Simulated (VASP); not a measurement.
# BaSr (Cmmm) in VASP: single point with PBEsol

Aim: the single point of BaSr with PBEsol.

Program: VASP 6.6.1. These are calculated values, not measurements. Logs are shortened: lines on timing, memory, paths and dates and some standing lists are left out, and cuts for length are marked.

## (1) The cell of the first run

The structure is orthorhombic, space group Cmmm (No. 65). Conventional cell: a = 5.017 Å, b = 6.931 Å, c = 6.921 Å, α = 90.00°, β = 90.00°, γ = 90.00°. Within 5.6 Å of Ba (site symmetry mmm) lie 8 Sr at 4.27 to 4.90 Å and 6 Ba at 4.28 to 5.02 Å. Within 5.6 Å of Sr (site symmetry mmm) lie 8 Ba at 4.27 to 4.90 Å and 6 Sr at 4.28 to 5.02 Å.

## (2) Single point, PBEsol

Contents of INCAR:

```
SYSTEM = BaSr
ALGO     = Normal         ! electronic algorithm
EDIFF    = 1E-6           ! SCF threshold, eV
ENCUT    = 520            ! plane-wave cutoff, eV
GGA      = PS             ! functional
ISIF     = 2              ! what is computed and relaxed
ISMEAR   = 0              ! smearing method
ISYM     = 0            
LASPH    = .TRUE.         ! aspherical terms in the spheres
LCHARG   = .FALSE.        ! write CHGCAR
LREAL    = Auto         
LWAVE    = .FALSE.        ! write WAVECAR
NBANDS   = 94             ! bands
NELM     = 100            ! most SCF steps
PREC     = Accurate       ! precision mode
SIGMA    = 0.1            ! smearing width, eV
```

Contents of KPOINTS:

```
Automatic mesh
0
Gamma
  2 2 2
  0.5 0.5 0.5
```

Contents of POSCAR:

```
BaSr
1.0
   10.0344094800      0.0000000000      0.0000000000
    5.0172047400     -6.9314429200      6.9208264000
    5.0172047400     -6.9314429200     -6.9208264000
Ba Sr
8 8
Direct
    0.0000000000      0.0000000000      0.0000000000
    0.0000000000      0.2500000000      0.2500000000
    0.5000000000      0.0000000000      0.0000000000
    0.0000000000      0.5000000000      0.5000000000
    0.5000000000      0.2500000000      0.2500000000
    0.0000000000      0.7500000000      0.7500000000
    0.5000000000      0.5000000000      0.5000000000
    0.5000000000      0.7500000000      0.7500000000
    0.2500000000      0.2500000000      0.7500000000
    0.2500000000      0.5000000000      0.0000000000
    0.7500000000      0.2500000000      0.7500000000
    0.2500000000      0.7500000000      0.2500000000
    0.7500000000      0.5000000000      0.0000000000
    0.2500000000      0.0000000000      0.5000000000
    0.7500000000      0.7500000000      0.2500000000
    0.7500000000      0.0000000000      0.5000000000
```

Potentials or basis: VASP PAW PBE potentials, release 64 (Ba_sv, Sr_sv).

Command:

```
$ cat potpaw_PBE.64/Ba_sv/POTCAR potpaw_PBE.64/Sr_sv/POTCAR > POTCAR
$ mpirun -np 1 vasp_std > vasp.out
```

OUTCAR:

```text
SYSTEM = BaSr
   EDIFF = 1E-6
   ENCUT = 520
   GGA = PS
   ISIF = 2
   ISMEAR = 0
   ISYM = 0
   LASPH = .TRUE.
   LREAL = Auto
   NELM = 100
   PREC = Accurate

 ion  position               nearest neighbor table
   1  0.000  0.000  0.000-   9 4.27  11 4.27  12 4.27  15 4.27   6 4.28   8 4.28   2 4.28   5 4.28
                            16 4.90  14 4.90  10 4.90  13 4.90
   2  0.000  0.250  0.250-  10 4.27  13 4.27  14 4.27  16 4.27   3 4.28   4 4.28   1 4.28   7 4.28
                            11 4.90   9 4.90  12 4.90  15 4.90
   3  0.500  0.000  0.000-   9 4.27  11 4.27  12 4.27  15 4.27   6 4.28   8 4.28   5 4.28   2 4.28
                            10 4.90  16 4.90  13 4.90  14 4.90
   4  0.000  0.500  0.500-   9 4.27  11 4.27  12 4.27  15 4.27   5 4.28   6 4.28   2 4.28   8 4.28
                            16 4.90  10 4.90  14 4.90  13 4.90
   5  0.500  0.250  0.250-  10 4.27  13 4.27  14 4.27  16 4.27   3 4.28   7 4.28   1 4.28   4 4.28
                             9 4.90  11 4.90  15 4.90  12 4.90
   6  0.000  0.750  0.750-  10 4.27  13 4.27  14 4.27  16 4.27   4 4.28   7 4.28   1 4.28   3 4.28
                            11 4.90  12 4.90   9 4.90  15 4.90
   7  0.500  0.500  0.500-   9 4.27  11 4.27  12 4.27  15 4.27   5 4.28   8 4.28   2 4.28   6 4.28
                            10 4.90  13 4.90  16 4.90  14 4.90
   8  0.500  0.750  0.750-  10 4.27  13 4.27  14 4.27  16 4.27   4 4.28   7 4.28   3 4.28   1 4.28
                             9 4.90  15 4.90  11 4.90  12 4.90
   9  0.250  0.250  0.750-   1 4.27   3 4.27   4 4.27   7 4.27  10 4.28  14 4.28  16 4.28  13 4.28
                             6 4.90   5 4.90   8 4.90   2 4.90  11 5.02  11 5.02
  10  0.250  0.500  0.000-   2 4.27   5 4.27   6 4.27   8 4.27   9 4.28  11 4.28  12 4.28  15 4.28
                             4 4.90   7 4.90   3 4.90   1 4.90  13 5.02  13 5.02
  11  0.750  0.250  0.750-   1 4.27   3 4.27   4 4.27   7 4.27  13 4.28  14 4.28  16 4.28  10 4.28
                             5 4.90   2 4.90   6 4.90   8 4.90   9 5.02   9 5.02
  12  0.250  0.750  0.250-   1 4.27   3 4.27   4 4.27   7 4.27  10 4.28  13 4.28  14 4.28  16 4.28
                             6 4.90   8 4.90   5 4.90   2 4.90  15 5.02  15 5.02
  13  0.750  0.500  0.000-   2 4.27   5 4.27   6 4.27   8 4.27   9 4.28  11 4.28  15 4.28  12 4.28
                             7 4.90   4 4.90   1 4.90   3 4.90  10 5.02  10 5.02
  14  0.250  0.000  0.500-   2 4.27   5 4.27   6 4.27   8 4.27   9 4.28  12 4.28  15 4.28  11 4.28
                             4 4.90   3 4.90   7 4.90   1 4.90  16 5.02  16 5.02
  15  0.750  0.750  0.250-   1 4.27   3 4.27   4 4.27   7 4.27  10 4.28  13 4.28  16 4.28  14 4.28
                             5 4.90   6 4.90   2 4.90   8 4.90  12 5.02  12 5.02
  16  0.750  0.000  0.500-   2 4.27   5 4.27   6 4.27   8 4.27  11 4.28  12 4.28  15 4.28   9 4.28
                             7 4.90   1 4.90   4 4.90   3 4.90  14 5.02  14 5.02

IMPORTANT INFORMATION: All symmetrisations will be switched off!
NOSYMM: (Re-)initialisation of all symmetry stuff for point group C_1.

----------------------------------------------------------------------------------------

                                     Primitive cell

  volume of cell :     962.7276

  direct lattice vectors                    reciprocal lattice vectors
    10.034409480  0.000000000  0.000000000     0.099657085  0.072135053  0.000000000
     5.017204740 -6.931442920  6.920826400     0.000000000 -0.072135053  0.072245708
     5.017204740 -6.931442920 -6.920826400     0.000000000 -0.072135053 -0.072245708

  length of vectors
    10.034409480 11.005229776 11.005229776     0.123024390  0.102092645  0.102092645

  position of ions in fractional coordinates (direct lattice)
     0.000000000  0.000000000  0.000000000
     0.000000000  0.250000000  0.250000000
     0.500000000  0.000000000  0.000000000
     0.000000000  0.500000000  0.500000000
     0.500000000  0.250000000  0.250000000
     0.000000000  0.750000000  0.750000000
[... 8 lines left out ...]
     0.750000000  0.750000000  0.250000000
     0.750000000  1.000000000  0.500000000

  ion indices of the primitive-cell ions
   primitive index   ion index
                 1           1
                 2           2
                 3           3
                 4           4
                 5           5
                 6           6
[... 8 lines left out ...]
                15          15
                16          16

----------------------------------------------------------------------------------------

 KPOINTS: Automatic mesh

Automatic generation of k-mesh.
 Grid dimensions read from file:
 generate k-points for:    2    2    2

 Generating k-lattice:

  Cartesian coordinates                     Fractional coordinates (reciprocal lattice)
     0.049828543  0.036067526  0.000000000     0.500000000  0.000000000  0.000000000
     0.000000000 -0.036067526  0.036122854     0.000000000  0.500000000 -0.000000000
     0.000000000 -0.036067526 -0.036122854     0.000000000 -0.000000000  0.500000000

  Length of vectors
     0.061512195  0.051046322  0.051046322

  Shift w.r.t. Gamma in fractional coordinates (k-lattice)
     0.500000000  0.500000000  0.500000000

 Subroutine IBZKPT returns following result:
 ===========================================

 Found      8 irreducible k-points:

 Following reciprocal coordinates:
            Coordinates               Weight
  0.250000  0.250000  0.250000      2.000000
  0.250000  0.000000  0.000000      2.000000
 -0.250000  0.250000  0.250000      2.000000
 -0.250000  0.500000  0.500000      2.000000
  0.250000 -0.250000  0.250000      2.000000
  0.250000  0.500000  0.000000      2.000000
 -0.250000 -0.250000  0.250000      2.000000
 -0.250000  0.000000  0.500000      2.000000
   k-points           NKPTS =      8   k-points in BZ     NKDIM =      8   number of bands    NBANDS=     94
   number of dos      NEDOS =    301   number of ions     NIONS =     16
   total plane-waves  NPLWV = 564480
   dimension x,y,z NGX =    80 NGY =   84 NGZ =   84
   dimension x,y,z NGXF=   160 NGYF=  168 NGZF=  168
   ions per type =               8   8
   NGX,Y,Z   is equivalent  to a cutoff of  13.25, 12.69, 12.69 a.u.
   NGXF,Y,Z  is equivalent  to a cutoff of  26.51, 25.38, 25.38 a.u.
 SYSTEM =  BaSr
   PREC   = accura    normal or accurate (medium, high low for compatibility)
   ISTART =      0    job   : 0-new  1-cont  2-samecut
   ICHARG =      2    charge: 1-file 2-atom 10-const
   ISPIN  =      1    spin polarized calculation?
   LNONCOLLINEAR =      F non collinear calculations
   LSORBIT =      F    spin-orbit coupling
   LASPH  =      T    aspherical Exc in radial PAW
   ENCUT  =  520.0 eV  38.22 Ry    6.18 a.u.  18.66 20.46 20.46*2*pi/ulx,y,z
   NELM   =    100;   NELMIN=  2; NELMDL= -5     # of ELM steps
   EDIFF  = 0.1E-05   stopping-criterion for ELM
   LREAL  =      T    real-space projection
   EDIFFG = 0.1E-04   stopping-criterion for IOM
   NSW    =      0    number of steps for IOM
   IBRION =     -1    ionic relax: 0-MD 1-quasi-New 2-CG
   NFREE  =      0    steps in history (QN), initial steepest desc. (CG)
   ISIF   =      2    stress and relaxation
   ISYM   =      0    0-nonsym 1-usesym 2-fastsym
   POTIM  = 0.5000    time-step for ionic-motion
   TEBEG  =    0.0;   TEEND  =   0.0 temperature during run
   PSTRESS=    0.0 pullay stress
   NELECT =     160.0000    total number of electrons
   NUPDOWN=      -1.0000    fix difference up-down
   EMIN   =  10.00;   EMAX   =-10.00  energy-range for DOS
   EFERMI =   0.00;   METHOD = LEGACY
   ISMEAR =     0;   SIGMA  =   0.10  broadening in eV -4-tet -1-fermi 0-gaus
   EFERMI_NEDOS =   21; number of points for ismear=-14 and -15
   IALGO  =     38    algorithm
   IMIX   =      4    mixing-type and parameters
     AMIX     =   0.40;   BMIX     =  1.00
     AMIX_MAG =   1.60;   BMIX_MAG =  1.00
  volume/ion in A,a.u.               =      60.17       406.05
  Fermi-wavevector in a.u.,A,eV,Ry     =   0.900078  1.700902 11.022640  0.810141
  Thomas-Fermi vector in A             =   2.022992
   LORBIT       =      0    0 simple, 1 ext, 2 COOP (PROOUT), +10 PAW based schemes
   GGA     = PS    functional components
   LHFCALC =     F    Hartree Fock is set to
   AEXX    =    0.0000 exact exchange contribution
   IVDW    =     0    specifies the selected vdW correction
   LEPSILON=     F    determine dielectric tensor
   LRPA    =     F    only Hartree local field effects (RPA)
 non-spin polarized calculation
 Gauss-broadening in eV      SIGMA  =   0.10
  energy-cutoff  :      520.00
  volume of cell :      962.73
 maximum number of plane-waves:     25933
 NGX is ok and might be reduce to    80
   NGX = 37   NGY = 41   NGZ = 41

 number of electron     160.0000004 magnetization

 Free energy of the ion-electron system (eV)
  ---------------------------------------------------
  ext. energy  EPLUGINS =         0.00000000
  ---------------------------------------------------
  free energy    TOTEN  =       -31.75530225 eV

  energy without entropy =      -31.65153329  energy(sigma->0) =      -31.70341777

 E-fermi :   1.4335     XC(G=0):  -7.4087

 val. band max:        1.4197576318   @ k =   0.2500   0.0000   0.0000
 cond. band min:       1.4419608574   @ k =   0.2500   0.0000   0.0000
 fundamental gap:      0.0222032256
 Fermi energy:         1.4334525308

 k-point     1 :       0.2500    0.2500    0.2500
  band No.  band energies     occupation
      1     -35.1609      2.00000
      2     -35.1587      2.00000
      3     -35.1584      2.00000
      4     -35.1575      2.00000
      5     -35.1562      2.00000
      6     -35.1555      2.00000
[... 84 lines left out ...]
     91       2.1196      0.00000
     92       2.1474      0.00000

 k-point     2 :       0.2500    0.0000    0.0000
  band No.  band energies     occupation
      1     -35.1609      2.00000
      2     -35.1587      2.00000
      3     -35.1584      2.00000
      4     -35.1575      2.00000
      5     -35.1562      2.00000
      6     -35.1555      2.00000
[... 84 lines left out ...]
     91       2.1194      0.00000
     92       2.1468      0.00000

 k-point     3 :      -0.2500    0.2500    0.2500
  band No.  band energies     occupation
      1     -35.1609      2.00000
      2     -35.1587      2.00000
      3     -35.1584      2.00000
      4     -35.1575      2.00000
      5     -35.1561      2.00000
      6     -35.1555      2.00000
[... 84 lines left out ...]
     91       2.0123      0.00000
     92       2.1641      0.00000

 k-point     4 :      -0.2500    0.5000    0.5000
  band No.  band energies     occupation
      1     -35.1609      2.00000
      2     -35.1587      2.00000
      3     -35.1584      2.00000
      4     -35.1575      2.00000
      5     -35.1561      2.00000
      6     -35.1555      2.00000
[... 84 lines left out ...]
     91       2.0123      0.00000
     92       2.1641      0.00000

 k-point     5 :       0.2500   -0.2500    0.2500
  band No.  band energies     occupation
      1     -35.1609      2.00000
      2     -35.1587      2.00000
      3     -35.1584      2.00000
      4     -35.1575      2.00000
      5     -35.1562      2.00000
      6     -35.1555      2.00000
[... 84 lines left out ...]
     91       2.0679      0.00000
     92       2.0890      0.00000

 k-point     6 :       0.2500    0.5000    0.0000
  band No.  band energies     occupation
      1     -35.1609      2.00000
      2     -35.1587      2.00000
      3     -35.1584      2.00000
      4     -35.1575      2.00000
      5     -35.1562      2.00000
      6     -35.1555      2.00000
[... 84 lines left out ...]
     91       2.0678      0.00000
     92       2.0891      0.00000

 k-point     7 :      -0.2500   -0.2500    0.2500
  band No.  band energies     occupation
      1     -35.1609      2.00000
      2     -35.1587      2.00000
      3     -35.1584      2.00000
      4     -35.1575      2.00000
      5     -35.1562      2.00000
      6     -35.1555      2.00000
[... 84 lines left out ...]
     91       2.0682      0.00000
     92       2.0892      0.00000

 k-point     8 :      -0.2500    0.0000    0.5000
  band No.  band energies     occupation
      1     -35.1609      2.00000
      2     -35.1587      2.00000
      3     -35.1584      2.00000
      4     -35.1575      2.00000
      5     -35.1562      2.00000
      6     -35.1555      2.00000
[... 84 lines left out ...]
     91       2.0678      0.00000
     92       2.0890      0.00000
 [bands above 92 left out]

------------------------ aborting loop because EDIFF is reached ----------------------------------------

  FORCE on cell =-STRESS in cart. coord.  units (eV):
  Direction    XX          YY          ZZ          XY          YZ          ZX
  --------------------------------------------------------------------------------------
  -------------------------------------------------------------------------------------
  Total       -5.5661607     -4.8073860     -5.6866283     -0.0045622      0.0000002     -0.0000616
  in kB       -9.2632396     -8.0004820     -9.4637225     -0.0075924      0.0000003     -0.0001026
  external PRESSURE =      -8.9091481 kB  Pullay stress =       0.0000000 kB

 VOLUME and BASIS-vectors are now :
 -----------------------------------------------------------------------------
  energy-cutoff  :      520.00
  volume of cell :      962.73
      direct lattice vectors                 reciprocal lattice vectors
    10.034409480  0.000000000  0.000000000     0.099657085  0.072135053  0.000000000
     5.017204740 -6.931442920  6.920826400     0.000000000 -0.072135053  0.072245708
     5.017204740 -6.931442920 -6.920826400     0.000000000 -0.072135053 -0.072245708

 POSITION                                       TOTAL-FORCE (eV/Angst)
 -----------------------------------------------------------------------------------
      0.00000      0.00000      0.00000         0.000009      0.000029      0.000004
      2.50860     -3.46572      0.00000         0.000005     -0.000056     -0.000005
      5.01720      0.00000      0.00000        -0.000011      0.000041      0.000009
      5.01720     -6.93144      0.00000        -0.000007     -0.000014     -0.000015
      7.52581     -3.46572      0.00000         0.000012     -0.000092     -0.000008
      7.52581    -10.39716      0.00000         0.000005      0.000052      0.000043
[... 8 lines left out ...]
     12.54301     -6.93144      3.46041         0.000017     -0.000002     -0.000012
     10.03441     -3.46572     -3.46041        -0.000006     -0.000007     -0.000001
 -----------------------------------------------------------------------------------
    total drift:                               -0.000002      0.000002      0.000014

  FREE ENERGIE OF THE ION-ELECTRON SYSTEM (eV)
  ---------------------------------------------------
  free  energy   TOTEN  =       -31.7553022463 eV

  energy  without entropy=      -31.6515332895  energy(sigma->0) =      -31.70341777
```

Run time: 27 min. Hardware: 1 thread of Intel Xeon Platinum 8488C (Sapphire Rapids), shared host; peak memory 1.3 GiB.

What came out:

- Free energy: -31.7553 eV
- Pressure: -0.9 GPa
- Band gap on the k mesh: zero (bands 80 and 81 overlap by 0.06 eV)

Stress tensor (GPa, compression positive):
```
-0.93  0.00  0.00
 0.00 -0.80  0.00
 0.00  0.00 -0.95
```

Levels at points of the mesh, in eV from the Fermi level:
| k point | band 78 | band 79 | band 80 | band 81 | band 82 | band 83 |
| --- | --- | --- | --- | --- | --- | --- |
| (0.25, 0.25, 0.25) | -0.25 | -0.18 | -0.01 | 0.01 | 0.17 | 0.20 |

Caveat: the k points lie up to 0.39 Å⁻¹ apart; the PAW data sets were made with another functional, which shifts forces and pressure a little; spin-orbit coupling is left out, which moves the levels of the heavy elements.

The gap in the log of VASP goes by the Fermi energy; the results here count the filled bands.